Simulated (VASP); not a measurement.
# Al in VASP: relaxation of the atoms with PBE

Aim: the relaxation of the atoms of Al with PBE.

Program: VASP 6.6.1. These are calculated values, not measurements. Logs are shortened: lines on timing, memory, paths and dates and some standing lists are left out, and cuts for length are marked.

### Step 1. The cell of the first run

The cell holds a slab with vacuum, 15 atoms: a = 5.725 Å, b = 5.725 Å, c = 23.072 Å, α = 90.00°, β = 90.00°, γ = 90.00°.

### Step 2. Relaxation of the atoms, PBE

INCAR reads:

```
ALGO = Normal
DIPOL = 0.5 0.5 0.491
EDIFF = 1E-6
EDIFFG = -0.04
ENCUT = 520
GGA = PE
IBRION = 2
IDIPOL = 3
ISIF = 2
ISMEAR = 0
LASPH = True
LCHARG = False
LDIPOL = True
LREAL = Auto
LWAVE = False
NELM = 80
NSW = 60
PREC = Accurate
SIGMA = 0.1
```

KPOINTS reads:

```
k-points
0
Gamma
  5 5 1
```

POSCAR reads:

```
Al
1.0
    5.7246799400      0.0000000000      0.0000000000
    0.0000000000      5.7246799400      0.0000000000
    0.0000000000      0.0000000000     23.0719398463
Al
15
Selective dynamics
Direct
    0.2500000000      0.2500000000      0.3684128884  F F F
    0.2500000000      0.7500000000      0.3684128884  F F F
    0.7500000000      0.2500000000      0.3684128884  F F F
    0.7500000000      0.7500000000      0.3684128884  F F F
    0.0000000000      0.0000000000      0.4561376329  F F F
    0.0000000000      0.5000000000      0.4561376329  F F F
    0.5000000000      0.0000000000      0.4561376329  F F F
    0.5000000000      0.5000000000      0.4561376329  F F F
    0.2500000000      0.2500000000      0.5438623671  T T T
    0.2500000000      0.7500000000      0.5438623671  T T T
    0.7500000000      0.2500000000      0.5438623671  T T T
    0.7500000000      0.7500000000      0.5438623671  T T T
    0.0000000000      0.5000000000      0.6315871116  T T T
    0.5000000000      0.0000000000      0.6315871116  T T T
    0.5000000000      0.5000000000      0.6315871116  T T T
```

Potentials or basis: VASP PAW PBE potentials, release 64 (Al).

Command:

```bash
cat potpaw_PBE.64/Al/POTCAR > POTCAR
mpirun -np 1 vasp_std > vasp.out
```

OUTCAR:

```text
EDIFF = 1E-6
   EDIFFG = -0.04
   ENCUT = 520
   GGA = PE
   IBRION = 2
   ISIF = 2
   ISMEAR = 0
   LASPH = True
   LREAL = Auto
   NELM = 80
   NSW = 60
   PREC = Accurate

 ion  position               nearest neighbor table
   1  0.250  0.250  0.368-   2 2.86   3 2.86   2 2.86   3 2.86   7 2.86   8 2.86   5 2.86   6 2.86

   2  0.250  0.750  0.368-   1 2.86   4 2.86   1 2.86   4 2.86   7 2.86   8 2.86   5 2.86   6 2.86

   3  0.750  0.250  0.368-   1 2.86   4 2.86   4 2.86   1 2.86   7 2.86   8 2.86   5 2.86   6 2.86
[... 4 lines left out ...]
                             1 2.86   2 2.86   3 2.86   4 2.86
   6  0.000  0.500  0.456-   9 2.86  10 2.86  11 2.86  12 2.86   5 2.86   8 2.86   5 2.86   8 2.86
                             1 2.86   2 2.86   3 2.86   4 2.86
   7  0.500  0.000  0.456-   9 2.86  10 2.86  11 2.86  12 2.86   5 2.86   8 2.86   8 2.86   5 2.86
                             1 2.86   2 2.86   3 2.86   4 2.86
   8  0.500  0.500  0.456-   9 2.86  10 2.86  11 2.86  12 2.86   6 2.86   7 2.86   7 2.86   6 2.86
                             1 2.86   2 2.86   3 2.86   4 2.86
   9  0.250  0.250  0.544-   5 2.86   6 2.86   7 2.86   8 2.86  10 2.86  11 2.86  10 2.86  11 2.86
                            15 2.86  13 2.86  14 2.86
  10  0.250  0.750  0.544-   5 2.86   6 2.86   7 2.86   8 2.86   9 2.86  12 2.86   9 2.86  12 2.86
                            15 2.86  13 2.86  14 2.86
  11  0.750  0.250  0.544-   5 2.86   6 2.86   7 2.86   8 2.86   9 2.86  12 2.86  12 2.86   9 2.86
                            15 2.86  13 2.86  14 2.86
  12  0.750  0.750  0.544-   5 2.86   6 2.86   7 2.86   8 2.86  10 2.86  11 2.86  11 2.86  10 2.86
                            15 2.86  13 2.86  14 2.86
  13  0.000  0.500  0.632-  15 2.86  15 2.86  11 2.86  12 2.86   9 2.86  10 2.86
  14  0.500  0.000  0.632-  15 2.86  15 2.86  11 2.86  12 2.86   9 2.86  10 2.86
  15  0.500  0.500  0.632-  13 2.86  14 2.86  14 2.86  13 2.86   9 2.86  10 2.86  11 2.86  12 2.86

  LATTYP: Found a simple tetragonal cell.
 ALAT       =     5.7246799400
 C/A-ratio  =     4.0302584753

  Lattice vectors:

 A1 = (   5.7246799400,   0.0000000000,   0.0000000000)
 A2 = (   0.0000000000,   5.7246799400,   0.0000000000)
 A3 = (   0.0000000000,   0.0000000000,  23.0719398463)

Analysis of symmetry for initial positions (statically):
=====================================================================
 Subroutine PRICEL returns:
 Original cell was already a primitive cell.

 Routine SETGRP: Setting up the symmetry group for a
 simple tetragonal supercell.

 Subroutine GETGRP returns: Found  8 space group operations
 (whereof  8 operations were pure point group operations)
 out of a pool of 16 trial point group operations.

The static configuration has the point symmetry C_4v.

Analysis of symmetry for dynamics (positions and initial velocities):
=====================================================================
 Subroutine PRICEL returns:
 Original cell was already a primitive cell.

 Routine SETGRP: Setting up the symmetry group for a
 simple tetragonal supercell.

 Subroutine GETGRP returns: Found  8 space group operations
 (whereof  8 operations were pure point group operations)
 out of a pool of 16 trial point group operations.

The dynamic configuration has the point symmetry C_4v.

Analysis of constrained symmetry for selective dynamics:
=====================================================================
 Subroutine PRICEL returns:
 Original cell was already a primitive cell.

 Routine SETGRP: Setting up the symmetry group for a
 simple tetragonal supercell.

 Subroutine GETGRP returns: Found  8 space group operations
 (whereof  8 operations were pure point group operations)
 out of a pool of 16 trial point group operations.

The constrained configuration has the point symmetry C_4v.

 Subroutine INISYM returns: Found  8 space group operations
 (whereof  8 operations are pure point group operations),
 and found     1 'primitive' translations

----------------------------------------------------------------------------------------

                                     Primitive cell

[... 85 lines left out ...]
   NGX,Y,Z   is equivalent  to a cutoff of  13.94, 13.94, 12.97 a.u.
   NGXF,Y,Z  is equivalent  to a cutoff of  27.88, 27.88, 25.94 a.u.
 SYSTEM =  unknown system
   PREC   = accura    normal or accurate (medium, high low for compatibility)
   ISTART =      0    job   : 0-new  1-cont  2-samecut
   ICHARG =      2    charge: 1-file 2-atom 10-const
   ISPIN  =      1    spin polarized calculation?
   LNONCOLLINEAR =      F non collinear calculations
   LSORBIT =      F    spin-orbit coupling
   LASPH  =      T    aspherical Exc in radial PAW
   ENCUT  =  520.0 eV  38.22 Ry    6.18 a.u.  10.64 10.64 42.90*2*pi/ulx,y,z
   NELM   =     80;   NELMIN=  2; NELMDL= -5     # of ELM steps
   EDIFF  = 0.1E-05   stopping-criterion for ELM
   LREAL  =      T    real-space projection
   EDIFFG = -.4E-01   stopping-criterion for IOM
   NSW    =     60    number of steps for IOM
   IBRION =      2    ionic relax: 0-MD 1-quasi-New 2-CG
   NFREE  =      1    steps in history (QN), initial steepest desc. (CG)
   ISIF   =      2    stress and relaxation
   ISYM   =      2    0-nonsym 1-usesym 2-fastsym
   POTIM  = 0.5000    time-step for ionic-motion
   TEBEG  =    0.0;   TEEND  =   0.0 temperature during run
   PSTRESS=    0.0 pullay stress
   NELECT =      45.0000    total number of electrons
   NUPDOWN=      -1.0000    fix difference up-down
   EMIN   =  10.00;   EMAX   =-10.00  energy-range for DOS
   EFERMI =   0.00;   METHOD = LEGACY
   ISMEAR =     0;   SIGMA  =   0.10  broadening in eV -4-tet -1-fermi 0-gaus
   EFERMI_NEDOS =   21; number of points for ismear=-14 and -15
   IALGO  =     38    algorithm
   IMIX   =      4    mixing-type and parameters
     AMIX     =   0.40;   BMIX     =  1.00
     AMIX_MAG =   1.60;   BMIX_MAG =  1.00
  volume/ion in A,a.u.               =      50.41       340.17
  Fermi-wavevector in a.u.,A,eV,Ry     =   0.639171  1.207857  5.558512  0.408539
  Thomas-Fermi vector in A             =   1.704756
   LORBIT       =      0    0 simple, 1 ext, 2 COOP (PROOUT), +10 PAW based schemes
   GGA     = PE    functional components
   LHFCALC =     F    Hartree Fock is set to
   AEXX    =    0.0000 exact exchange contribution
   IVDW    =     0    specifies the selected vdW correction
   LEPSILON=     F    determine dielectric tensor
   LRPA    =     F    only Hartree local field effects (RPA)
 conjugate gradient relaxation of ions
 non-spin polarized calculation
 Gauss-broadening in eV      SIGMA  =   0.10
  energy-cutoff  :      520.00
  volume of cell :      756.11
 maximum number of plane-waves:     20400
 NGX is ok and might be reduce to    48
   NGX = 21   NGY = 21   NGZ = 85

--------------------------------------- Ionic step        1  -------------------------------------------

 number of electron      45.0000000 magnetization

 Free energy of the ion-electron system (eV)
  ---------------------------------------------------
  ext. energy  EPLUGINS =         0.00000000
  ---------------------------------------------------
  free energy    TOTEN  =       -51.71132202 eV

  energy without entropy =      -51.65380934  energy(sigma->0) =      -51.68256568

------------------------ aborting loop because EDIFF is reached ----------------------------------------

  FORCE on cell =-STRESS in cart. coord.  units (eV):
  Direction    XX          YY          ZZ          XY          YZ          ZX
  --------------------------------------------------------------------------------------
  -------------------------------------------------------------------------------------
  Total       -8.7071345     -8.7071345      3.9854548      0.0000000      0.0000000      0.0000000
  in kB      -18.4501246    -18.4501246      8.4450443      0.0000000      0.0000000      0.0000000
  external PRESSURE =      -9.4850683 kB  Pullay stress =       0.0000000 kB
[... 332 lines left out ...]
 number of electron      45.0000000 magnetization

------------------------ aborting loop because EDIFF is reached ----------------------------------------

 vacuum level on the upper side and lower side of the slab       (xc-potential included)        -0.016         0.005

  FORCE on cell =-STRESS in cart. coord.  units (eV):
  Direction    XX          YY          ZZ          XY          YZ          ZX
  --------------------------------------------------------------------------------------
  -------------------------------------------------------------------------------------
  Total       -8.5448387     -8.5448387      1.6093415      0.0000000      0.0000000      0.0000000
  in kB      -18.1062253    -18.1062253      3.4101403      0.0000000      0.0000000      0.0000000
  external PRESSURE =     -10.9341034 kB  Pullay stress =       0.0000000 kB
[... 30 lines left out ...]
  FREE ENERGIE OF THE ION-ELECTRON SYSTEM (eV)
  ---------------------------------------------------
  free  energy   TOTEN  =       -51.8060039983 eV

  energy  without entropy=      -51.7552830662  energy(sigma->0) =      -51.78064353

 dipolmoment           0.000000      0.000000      0.001310 electrons x Angstroem

--------------------------------------- Ionic step        9  -------------------------------------------

 number of electron      45.0000000 magnetization

 dipolmoment           0.000000      0.000000     -0.003273 electrons x Angstroem

 Free energy of the ion-electron system (eV)
  ---------------------------------------------------
  ext. energy  EPLUGINS =         0.00000000
  ---------------------------------------------------
  free energy    TOTEN  =       -51.80849840 eV

  energy without entropy =      -51.75703565  energy(sigma->0) =      -51.78276702

 E-fermi :  -0.2451     XC(G=0):  -4.3007

 val. band max:       -0.2569491998   @ k =   0.4000   0.2000   0.0000
 cond. band min:      -0.1827242107   @ k =   0.4000   0.0000   0.0000
 fundamental gap:      0.0742249891
 Fermi energy:        -0.2450770258

 k-point     1 :       0.0000    0.0000    0.0000
  band No.  band energies     occupation
      1     -10.6310      2.00000
      2      -9.1630      2.00000
      3      -7.0105      2.00000
      4      -6.3175      2.00000
      5      -6.2184      2.00000
      6      -6.2184      2.00000
[... 187 lines left out ...]
     29       1.8038      0.00000
     30       1.8681      0.00000

------------------------ aborting loop because EDIFF is reached ----------------------------------------

 vacuum level on the upper side and lower side of the slab       (xc-potential included)        -0.166        -0.145

  FORCE on cell =-STRESS in cart. coord.  units (eV):
  Direction    XX          YY          ZZ          XY          YZ          ZX
  --------------------------------------------------------------------------------------
  -------------------------------------------------------------------------------------
  Total       -8.7999709     -8.7999709      1.4552305      0.0000000      0.0000000      0.0000000
  in kB      -18.6468417    -18.6468417      3.0835844      0.0000000      0.0000000      0.0000000
  external PRESSURE =     -11.4033663 kB  Pullay stress =       0.0000000 kB
[... 30 lines left out ...]
  FREE ENERGIE OF THE ION-ELECTRON SYSTEM (eV)
  ---------------------------------------------------
  free  energy   TOTEN  =       -51.8084983954 eV

  energy  without entropy=      -51.7570356491  energy(sigma->0) =      -51.78276702

 reached required accuracy - stopping structural energy minimisation

 vacuum level on the upper side and lower side of the slab         3.973         3.980
```

Run time: 32 min. Hardware: 1 thread of Intel Xeon 6975P-C, shared host; peak memory 0.89 GiB.

What came out:

* Free energy: -51.8085 eV
* Energy gained by relaxing: 6.5 meV/atom
* Ionic steps: 9

The path:
```tsv
step	energy change (eV)	largest force on free atoms (eV/Å)	pressure (GPa)
1	0.0000	0.4034	-0.95
2	-0.0340	0.3084	-0.97
3	-0.0843	0.1434	-0.99
4	-0.0850	0.1334	-0.99
5	-0.0879	0.1280	-1.01
6	-0.0936	0.0975	-1.06
7	-0.0905	0.1482	-1.16
8	-0.0947	0.0719	-1.09
9	-0.0972	0.0257	-1.14
```

Final structure:
```xyz
15
Lattice="5.7247 0.0000 0.0000 0.0000 5.7247 0.0000 0.0000 0.0000 23.0719" Properties=species:S:1:pos:R:3 pbc="T T T"
Al    1.4312    1.4312    8.5000
Al    1.4312    4.2935    8.5000
Al    4.2935    1.4312    8.5000
Al    4.2935    4.2935    8.5000
Al    0.0000    0.0000   10.5240
Al    0.0000    2.8623   10.5240
Al    2.8623    0.0000   10.5240
Al    2.8623    2.8623   10.5240
Al    1.4154    1.4154   12.6445
Al    1.4154    4.3093   12.6445
Al    4.3093    1.4154   12.6445
Al    4.3093    4.3093   12.6445
Al    0.0000    2.8623   14.5634
Al    2.8623    0.0000   14.5634
Al    2.8623    2.8623   14.7194
```

Levels at points of the mesh, in eV from the Fermi level:
```tsv
k point	band 21	band 22	band 23	band 24	band 25	band 26
(0.00, 0.00, 0.00)	-0.75	-0.75	-0.61	0.14	0.27	0.27
```
